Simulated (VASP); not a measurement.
# TaRu (P4/mmm) in VASP: a series of runs, part 2 of 2

VASP 6.6.1. The steps go on from the part before.

### 5 Single point, PBEsol

INCAR

```
ALGO = Fast
EDIFF = 1E-6
ENCUT = 520
GGA = PS
ISIF = 2
ISMEAR = 0
LASPH = True
LCHARG = False
LREAL = False
LWAVE = False
NBANDS = 20
NELM = 80
PREC = Accurate
SIGMA = 0.15
```

KPOINTS

```
k-points
0
Gamma
  16 16 16
```

POSCAR

```
TaRu
1.0
    2.9990818240      0.0000000000      0.0000000000
    0.0000000000      2.9990818240      0.0000000000
    0.0000000000      0.0000000000      3.5988981889
Ta Ru
1 1
Direct
    0.5000000000      0.5000000000      0.5000000000
    0.0000000000      0.0000000000      0.0000000000
```

Potentials or basis: VASP PAW PBE potentials, release 64 (Ta_pv, Ru_pv).

Run with:

```bash
cat potpaw_PBE.64/Ta_pv/POTCAR potpaw_PBE.64/Ru_pv/POTCAR > POTCAR
mpirun -np 1 vasp_std > vasp.out
```

OUTCAR:

```text
EDIFF = 1E-6
   ENCUT = 520
   GGA = PS
   ISIF = 2
   ISMEAR = 0
   LASPH = True
   LREAL = False
   NELM = 80
   PREC = Accurate

 ion  position               nearest neighbor table
   1  0.500  0.500  0.500-   2 2.78   2 2.78   2 2.78   2 2.78   2 2.78   2 2.78   2 2.78   2 2.78

   2  0.000  0.000  0.000-   1 2.78   1 2.78   1 2.78   1 2.78   1 2.78   1 2.78   1 2.78   1 2.78

  LATTYP: Found a simple tetragonal cell.
 ALAT       =     2.9990818240
 C/A-ratio  =     1.2000000000

  Lattice vectors:

[... 191 lines left out ...]
      3     -33.8613      2.00000
      4     -26.0252      2.00000
      5     -25.8247      2.00000
      6     -25.8247      2.00000
[... 541 lines left out ...]
     19      21.9368      0.00000
     20      22.3196      0.00000

 [... further k-points ...]
[... 5 lines left out ...]
  --------------------------------------------------------------------------------------
  -------------------------------------------------------------------------------------
  Total       -1.3870358     -1.3870358     -3.6235297      0.0000000      0.0000000     -0.0000000
  in kB      -68.6518196    -68.6518196   -179.3478654      0.0000000      0.0000000     -0.0000000
  external PRESSURE =    -105.5505015 kB  Pullay stress =       0.0000000 kB

 VOLUME and BASIS-vectors are now :
 -----------------------------------------------------------------------------
  energy-cutoff  :      520.00
  volume of cell :       32.37
      direct lattice vectors                 reciprocal lattice vectors
     2.999081824  0.000000000  0.000000000     0.333435384  0.000000000  0.000000000
     0.000000000  2.999081824  0.000000000     0.000000000  0.333435384  0.000000000
     0.000000000  0.000000000  3.598898189     0.000000000  0.000000000  0.277862820

 POSITION                                       TOTAL-FORCE (eV/Angst)
 -----------------------------------------------------------------------------------
      1.49954      1.49954      1.79945         0.000000      0.000000      0.000000
      0.00000      0.00000      0.00000         0.000000      0.000000      0.000000
 -----------------------------------------------------------------------------------
    total drift:                                0.000000      0.000000     -0.000000

  FREE ENERGIE OF THE ION-ELECTRON SYSTEM (eV)
  ---------------------------------------------------
  free  energy   TOTEN  =       -23.2104644722 eV

  energy  without entropy=      -23.1851208107  energy(sigma->0) =      -23.19779264
```

Wall time 8.3 min (1 thread of AMD EPYC 7R13, shared host); peak memory 0.33 GiB.

What came out:

| Item | Value |
| --- | --- |
| Free energy | -23.2105 eV |
| Pressure | -10.6 GPa |
| Band gap on the k mesh | zero (an odd number of electrons rules out a gap without spin polarisation) |

Caveat: the stress differs along the axes, from -18 to -7 GPa; the PAW data sets were made with another functional, which shifts forces and pressure a little; spin-orbit coupling is left out, which moves the levels of the heavy elements.

### 6 Single point, PBEsol

INCAR

```
PREC = Accurate
ENCUT = 520
EDIFF = 1E-6
ISMEAR = 0
SIGMA = 0.15
LREAL = False
LASPH = True
NELM = 60
ALGO = Fast
ISIF = 2
LWAVE = False
LCHARG = False
GGA = PS
NBANDS = 20
```

KPOINTS

```
Automatic mesh
0
Gamma
  16 16 16
```

POSCAR

```
TaRu
1.0
    3.4621870631      0.0000000000      0.0000000000
    0.0000000000      3.4621870631      0.0000000000
    0.0000000000      0.0000000000      2.7005059092
Ta Ru
1 1
Direct
    0.5000000000      0.5000000000      0.5000000000
    0.0000000000      0.0000000000      0.0000000000
```

Potentials or basis: VASP PAW PBE potentials, release 64 (Ta_pv, Ru_pv).

Run with:

```bash
cat potpaw_PBE.64/Ta_pv/POTCAR potpaw_PBE.64/Ru_pv/POTCAR > POTCAR
mpirun -np 1 vasp_std > vasp.out
```

It took 6 min on 1 thread of AMD EPYC 7R13, shared host; peak memory 0.33 GiB.

The run converged. Its results:

| Item | Value |
| --- | --- |
| Free energy | -22.7011 eV |
| Pressure | -5.8 GPa |
| Band gap on the k mesh | zero (an odd number of electrons rules out a gap without spin polarisation) |

Stress tensor (GPa, compression positive):
```
-19.46   0.00   0.00
  0.00 -19.46   0.00
  0.00   0.00  21.38
```

Levels at points of the mesh, in eV from the Fermi level:
```tsv
k point	band 10	band 11	band 12	band 13	band 14	band 15	band 16	band 17
(0.00, 0.00, 0.00)	-3.01	-0.69	-0.32	-0.32	2.76	4.87	5.08	5.08
(0.50, 0.00, 0.00)	-2.31	-2.01	-0.21	-0.12	0.17	0.21	3.01	3.15
(0.50, 0.50, 0.00)	-1.08	-1.08	-0.49	-0.47	0.01	0.01	3.17	5.19
(0.00, 0.00, 0.50)	-2.52	-2.52	-1.11	-1.01	-1.01	-0.71	2.21	4.50
(0.50, 0.00, 0.50)	-3.97	-0.20	2.04	2.23	2.57	2.83	3.71	4.96
(0.50, 0.50, 0.50)	-2.96	-2.32	-1.08	-0.12	0.90	3.90	4.44	8.99
```

Caveat: the stress differs along the axes, from -19 to 21 GPa; the PAW data sets were made with another functional, which shifts forces and pressure a little; spin-orbit coupling is left out, which moves the levels of the heavy elements.

### 7 Summary

```tsv
cell	gap on the mesh (eV)	pressure (GPa)
a = 3.577, b = 3.577, c = 2.529 Å, 2 atoms	none	1.6
a = 2.839, b = 2.839, c = 4.015 Å, 2 atoms	none	-10.8
a = 3.364, b = 3.364, c = 2.860 Å, 2 atoms	none	-9.4
a = 2.999, b = 2.999, c = 3.599 Å, 2 atoms	none	-10.6
a = 3.462, b = 3.462, c = 2.701 Å, 2 atoms	none	-5.8
```

Alike in all rows: task single point; level PBEsol; potentials or basis VASP PAW PBE potentials, release 64 (Ta_pv, Ru_pv); no spin polarisation; k mesh 16 × 16 × 16; cutoff (eV) 520; smearing gaussian 0.15 eV.

Caveats: the PAW data sets were made with another functional, which shifts forces and pressure a little; spin-orbit coupling is left out, which moves the levels of the heavy elements; the stress differs along the axes, from -14 to 33 GPa (at least some runs); the stress differs along the axes, from -21 to -6 GPa (at least some runs); the stress differs along the axes, from -17 to 5 GPa (at least some runs); the stress differs along the axes, from -18 to -7 GPa (at least some runs); the stress differs along the axes, from -19 to 21 GPa (at least some runs).

Total energies depend on the potentials used, so only differences within one code and one set of settings carry meaning.
